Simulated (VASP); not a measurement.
# YZnCuP2 (P3m1) in VASP: further runs

Runs on YZnCuP2. Level: PBEsol. Tasks: single point.

Program: VASP 6.6.1. These are calculated values, not measurements. Logs are shortened: lines on timing, memory, paths and dates and some standing lists are left out, and cuts for length are marked.

## 1. The cell of the first run

It takes space group P3m1 (No. 156, trigonal). Conventional cell: a = 3.955 Å, b = 3.955 Å, c = 6.532 Å, α = 90.00°, β = 90.00°, γ = 120.00°. Y (site symmetry 3m) has 6 P at 2.79 to 2.89 Å and 3 Cu at 3.21 Å and 3 Zn at 3.43 Å within 3.7 Å. Zn (site symmetry 3m) has 4 P at 2.37 to 2.41 Å and 3 Cu at 2.86 Å within 3.1 Å. Cu (site symmetry 3m) has 4 P at 2.38 to 2.50 Å and 3 Zn at 2.86 Å and 3 Y at 3.21 Å within 3.3 Å. Within 3.2 Å of P (site symmetry 3m) lie 3 Zn at 2.41 Å and 1 Cu at 2.50 Å and 3 Y at 2.89 Å. Within 3.1 Å of P (site symmetry 3m) lie 1 Zn at 2.37 Å and 3 Cu at 2.38 Å and 3 Y at 2.79 Å.

## 2. Single point, PBEsol

INCAR

```
SYSTEM = YZnCuP2
ALGO = Normal
EDIFF = 1E-6
ENCUT = 520
GGA = PS
ISIF = 2
ISMEAR = -1
LASPH = .True.
LCHARG = .True.
LELF = .True.
LREAL = .False.
LVHAR = .True.
LWAVE = .False.
NBANDS = 30
NELM = 80
PREC = Accurate
SIGMA = 0.15
```

KPOINTS

```
k-points
0
Gamma
  6 6 4
  0 0 0
```

POSCAR

```
YZnCuP2
1.0
    3.9554862200      0.0000000000      0.0000000000
   -1.9777431100      3.4255515500      0.0000000000
    0.0000000000      0.0000000000      6.5315413200
Y Zn Cu P
1 1 1 2
Direct
    0.3333333307      0.6666666715      0.9845436605
    0.0000000000      0.0000000000      0.3765071397
    0.6666666707      0.3333333314      0.6395071906
    0.6666666707      0.3333333314      0.2567016295
    0.0000000000      0.0000000000      0.7396783153
```

Potentials or basis: VASP PAW PBE potentials, release 64 (Y_sv, Zn, Cu, P).

Command:

```
> cat potpaw_PBE.64/Y_sv/POTCAR potpaw_PBE.64/Zn/POTCAR potpaw_PBE.64/Cu/POTCAR potpaw_PBE.64/P/POTCAR > POTCAR
> mpirun -np 1 vasp_std > vasp.out
```

OUTCAR:

```text
SYSTEM = YZnCuP2
   EDIFF = 1E-6
   ENCUT = 520
   GGA = PS
   ISIF = 2
   ISMEAR = -1
   LASPH = .True.
   LREAL = .False.
   NELM = 80
   PREC = Accurate

 ion  position               nearest neighbor table
   1  0.333  0.667  0.985-   5 2.79   5 2.79   5 2.79   4 2.89   4 2.89   4 2.89   3 3.21   3 3.21
                             3 3.21   2 3.43   2 3.43   2 3.43
   2  0.000  0.000  0.377-   5 2.37   4 2.41   4 2.41   4 2.41   3 2.86   3 2.86   3 2.86   1 3.43
                             1 3.43   1 3.43
   3  0.667  0.333  0.640-   5 2.38   5 2.38   5 2.38   4 2.50   2 2.86   2 2.86   2 2.86   1 3.21
                             1 3.21   1 3.21
   4  0.667  0.333  0.257-   2 2.41   2 2.41   2 2.41   3 2.50   1 2.89   1 2.89   1 2.89
   5  0.000  0.000  0.740-   2 2.37   3 2.38   3 2.38   3 2.38   1 2.79   1 2.79   1 2.79

  LATTYP: Found a hexagonal cell.
 ALAT       =     3.9554862200
 C/A-ratio  =     1.6512613006

  Lattice vectors:

 A1 = (   3.9554862200,   0.0000000000,   0.0000000000)
 A2 = (  -1.9777431100,   3.4255515500,   0.0000000000)
 A3 = (   0.0000000000,   0.0000000000,   6.5315413200)

Analysis of symmetry for initial positions (statically):
=====================================================================
 Subroutine PRICEL returns:
 Original cell was already a primitive cell.

 Routine SETGRP: Setting up the symmetry group for a
 hexagonal supercell.

 Subroutine GETGRP returns: Found  6 space group operations
 (whereof  6 operations were pure point group operations)
 out of a pool of 24 trial point group operations.

The static configuration has the point symmetry C_3v.

Analysis of symmetry for dynamics (positions and initial velocities):
=====================================================================
 Subroutine PRICEL returns:
 Original cell was already a primitive cell.

 Routine SETGRP: Setting up the symmetry group for a
 hexagonal supercell.

 Subroutine GETGRP returns: Found  6 space group operations
 (whereof  6 operations were pure point group operations)
 out of a pool of 24 trial point group operations.

The dynamic configuration has the point symmetry C_3v.

 Subroutine INISYM returns: Found  6 space group operations
 (whereof  6 operations are pure point group operations),
 and found     1 'primitive' translations

----------------------------------------------------------------------------------------

                                     Primitive cell

  volume of cell :      88.5006

  direct lattice vectors                    reciprocal lattice vectors
     3.955486220  0.000000000  0.000000000     0.252813420  0.145961896  0.000000000
    -1.977743110  3.425551550  0.000000000     0.000000000  0.291923793  0.000000000
     0.000000000  0.000000000  6.531541320     0.000000000  0.000000000  0.153103219

  length of vectors
     3.955486220  3.955486219  6.531541320     0.291923792  0.291923793  0.153103219

  position of ions in fractional coordinates (direct lattice)
     0.333333331  0.666666672  0.984543661
     0.000000000  0.000000000  0.376507140
     0.666666671  0.333333331  0.639507191
     0.666666671  0.333333331  0.256701630
     0.000000000  0.000000000  0.739678315

  ion indices of the primitive-cell ions
   primitive index   ion index
                 1           1
                 2           2
                 3           3
                 4           4
                 5           5

----------------------------------------------------------------------------------------

 KPOINTS: k-points

Automatic generation of k-mesh.
 Grid dimensions read from file:
 generate k-points for:    6    6    4

 Generating k-lattice:

  Cartesian coordinates                     Fractional coordinates (reciprocal lattice)
     0.042135570  0.024326983  0.000000000     0.166666667  0.000000000  0.000000000
     0.000000000  0.048653965  0.000000000     0.000000000  0.166666667  0.000000000
     0.000000000  0.000000000  0.038275805     0.000000000  0.000000000  0.250000000

  Length of vectors
     0.048653965  0.048653965  0.038275805

  Shift w.r.t. Gamma in fractional coordinates (k-lattice)
     0.000000000  0.000000000  0.000000000

 Subroutine IBZKPT returns following result:
 ===========================================

 Found     24 irreducible k-points:

 Following reciprocal coordinates:
            Coordinates               Weight
  0.000000  0.000000  0.000000      1.000000
  0.166667  0.000000  0.000000      6.000000
  0.333333  0.000000  0.000000      6.000000
  0.500000  0.000000  0.000000      3.000000
  0.166667  0.166667  0.000000      6.000000
  0.333333  0.166667  0.000000     12.000000
[... 16 lines left out ...]
  0.333333  0.166667  0.500000     12.000000
  0.333333  0.333333  0.500000      2.000000
   k-points           NKPTS =     24   k-points in BZ     NKDIM =     24   number of bands    NBANDS=     30
   number of dos      NEDOS =    301   number of ions     NIONS =      5
[... 36 lines left out ...]
     AMIX_MAG =   1.60;   BMIX_MAG =  1.00
  volume/ion in A,a.u.               =      17.70       119.45
  Fermi-wavevector in a.u.,A,eV,Ry     =   1.296912  2.450808 22.884723  1.681980
  Thomas-Fermi vector in A             =   2.428338
   LORBIT       =      0    0 simple, 1 ext, 2 COOP (PROOUT), +10 PAW based schemes
   GGA     = PS    functional components
   LHFCALC =     F    Hartree Fock is set to
   AEXX    =    0.0000 exact exchange contribution
   IVDW    =     0    specifies the selected vdW correction
   LEPSILON=     F    determine dielectric tensor
   LRPA    =     F    only Hartree local field effects (RPA)
 non-spin polarized calculation
  energy-cutoff  :      520.00
  volume of cell :       88.50
 maximum number of plane-waves:      2412
 NGX is ok and might be reduce to    30
   NGX = 15   NGY = 15   NGZ = 25

 number of electron      43.9999989 magnetization

 Free energy of the ion-electron system (eV)
  ---------------------------------------------------
  ext. energy  EPLUGINS =         0.00000000
  ---------------------------------------------------
  free energy    TOTEN  =       -28.29383713 eV

  energy without entropy =      -28.25591273  energy(sigma->0) =      -28.27487493

 E-fermi :   5.7245     XC(G=0): -10.8973

 val. band max:        5.6283427900   @ k =   0.0000   0.0000   0.0000
 cond. band min:       5.7916865729   @ k =   0.5000   0.0000   0.5000
 fundamental gap:      0.1633437830
 Fermi energy:         5.7245197545

 k-point     1 :       0.0000    0.0000    0.0000
  band No.  band energies     occupation
      1     -37.0587      2.00000
      2     -17.2078      2.00000
      3     -17.0194      2.00000
      4     -17.0194      2.00000
      5      -6.7904      2.00000
      6      -5.1573      2.00000
[... 22 lines left out ...]
     29       8.4240      0.00000
     30      10.2381      0.00000

 k-point     2 :       0.1667    0.0000    0.0000
  band No.  band energies     occupation
      1     -37.0552      2.00000
      2     -17.1944      2.00000
      3     -17.0770      2.00000
      4     -17.0319      2.00000
      5      -6.5149      2.00000
      6      -5.1027      2.00000
[... 22 lines left out ...]
     29       9.5977      0.00000
     30      10.7044      0.00000

 k-point     3 :       0.3333    0.0000    0.0000
  band No.  band energies     occupation
      1     -37.0481      2.00000
      2     -17.1913      2.00000
      3     -17.1653      2.00000
      4     -17.0567      2.00000
      5      -5.8331      2.00000
      6      -5.0198      2.00000
[... 22 lines left out ...]
     29      10.1340      0.00000
     30      11.4167      0.00000

 k-point     4 :       0.5000    0.0000    0.0000
  band No.  band energies     occupation
      1     -37.0446      2.00000
      2     -17.2450      2.00000
      3     -17.1527      2.00000
      4     -17.0691      2.00000
      5      -5.2877      2.00000
      6      -5.0991      2.00000
[... 616 lines left out ...]
     29      10.1593      0.00000
     30      10.7459      0.00000

 k-point    23 :       0.3333    0.1667    0.5000
  band No.  band energies     occupation
      1     -37.0446      2.00000
      2     -17.2154      2.00000
      3     -17.1534      2.00000
      4     -17.0990      2.00000
      5      -5.4234      2.00000
      6      -4.9340      2.00000
[... 22 lines left out ...]
     29      10.3688      0.00000
     30      11.2467      0.00000

 k-point    24 :       0.3333    0.3333    0.5000
  band No.  band energies     occupation
      1     -37.0428      2.00000
      2     -17.1784      2.00000
      3     -17.1703      2.00000
      4     -17.1468      2.00000
      5      -5.1265      2.00000
      6      -5.0017      2.00000
[... 22 lines left out ...]
     29      11.1510      0.00000
     30      11.3439      0.00000

------------------------ aborting loop because EDIFF is reached ----------------------------------------

  FORCE on cell =-STRESS in cart. coord.  units (eV):
  Direction    XX          YY          ZZ          XY          YZ          ZX
  --------------------------------------------------------------------------------------
  -------------------------------------------------------------------------------------
  Total       -1.5363354     -1.5363354     -1.3846568     -0.0000000      0.0000000      0.0000000
  in kB      -27.8131747    -27.8131747    -25.0672483     -0.0000000      0.0000000      0.0000000
  external PRESSURE =     -26.8978659 kB  Pullay stress =       0.0000000 kB

 VOLUME and BASIS-vectors are now :
 -----------------------------------------------------------------------------
  energy-cutoff  :      520.00
  volume of cell :       88.50
      direct lattice vectors                 reciprocal lattice vectors
     3.955486220  0.000000000  0.000000000     0.252813420  0.145961896  0.000000000
    -1.977743110  3.425551550  0.000000000     0.000000000  0.291923793  0.000000000
     0.000000000  0.000000000  6.531541320     0.000000000  0.000000000  0.153103219

 POSITION                                       TOTAL-FORCE (eV/Angst)
 -----------------------------------------------------------------------------------
     -0.00000      2.28370      6.43059         0.000000     -0.000000      0.014669
      0.00000      0.00000      2.45917         0.000000      0.000000     -0.153233
      1.97774      1.14185      4.17697         0.000000      0.000000      0.052493
      1.97774      1.14185      1.67666        -0.000000      0.000000     -0.112040
      0.00000      0.00000      4.83124         0.000000      0.000000      0.198111
 -----------------------------------------------------------------------------------
    total drift:                                0.000005     -0.000008      0.000548

  FREE ENERGIE OF THE ION-ELECTRON SYSTEM (eV)
  ---------------------------------------------------
  free  energy   TOTEN  =       -28.2938371284 eV

  energy  without entropy=      -28.2559127287  energy(sigma->0) =      -28.27487493
```

Run time: 2.1 min. Hardware: 1 thread of Intel Xeon Platinum 8488C (Sapphire Rapids), shared host; peak memory 0.26 GiB.

Results:

| Property | Result |
| --- | --- |
| Free energy | -28.2938 eV |
| Pressure | -2.7 GPa |
| Largest force | 0.198 eV/Å |
| Band gap on the k mesh | zero (bands 22 and 23 overlap by 0.10 eV) |

Forces on the atoms (eV/Å):
```
Y    0.000  0.000  0.015
Zn   0.000  0.000 -0.153
Cu   0.000  0.000  0.052
P    0.000  0.000 -0.112
P    0.000  0.000  0.198
```

Levels at points of the mesh, in eV from the Fermi level:
```tsv
k point	band 18	band 19	band 20	band 21	band 22	band 23	band 24	band 25	band 26	band 27
(0.00, 0.00, 0.00)	-1.84	-1.84	-0.10	0.17	0.17	0.77	1.25	1.39	1.39	2.29
(0.50, 0.00, 0.00)	-3.16	-2.96	-2.57	-2.52	-1.67	0.34	2.67	3.12	3.62	3.87
(0.00, 0.00, 0.50)	-1.85	-1.57	-1.57	-0.56	-0.56	0.91	1.44	1.44	2.15	3.88
(0.50, 0.00, 0.50)	-3.09	-2.94	-2.84	-1.15	-1.01	0.07	1.72	2.46	2.92	3.20
```

Caveat: the PAW data sets were made with another functional, which shifts forces and pressure a little.

(Part 1 of 2 ends here.)
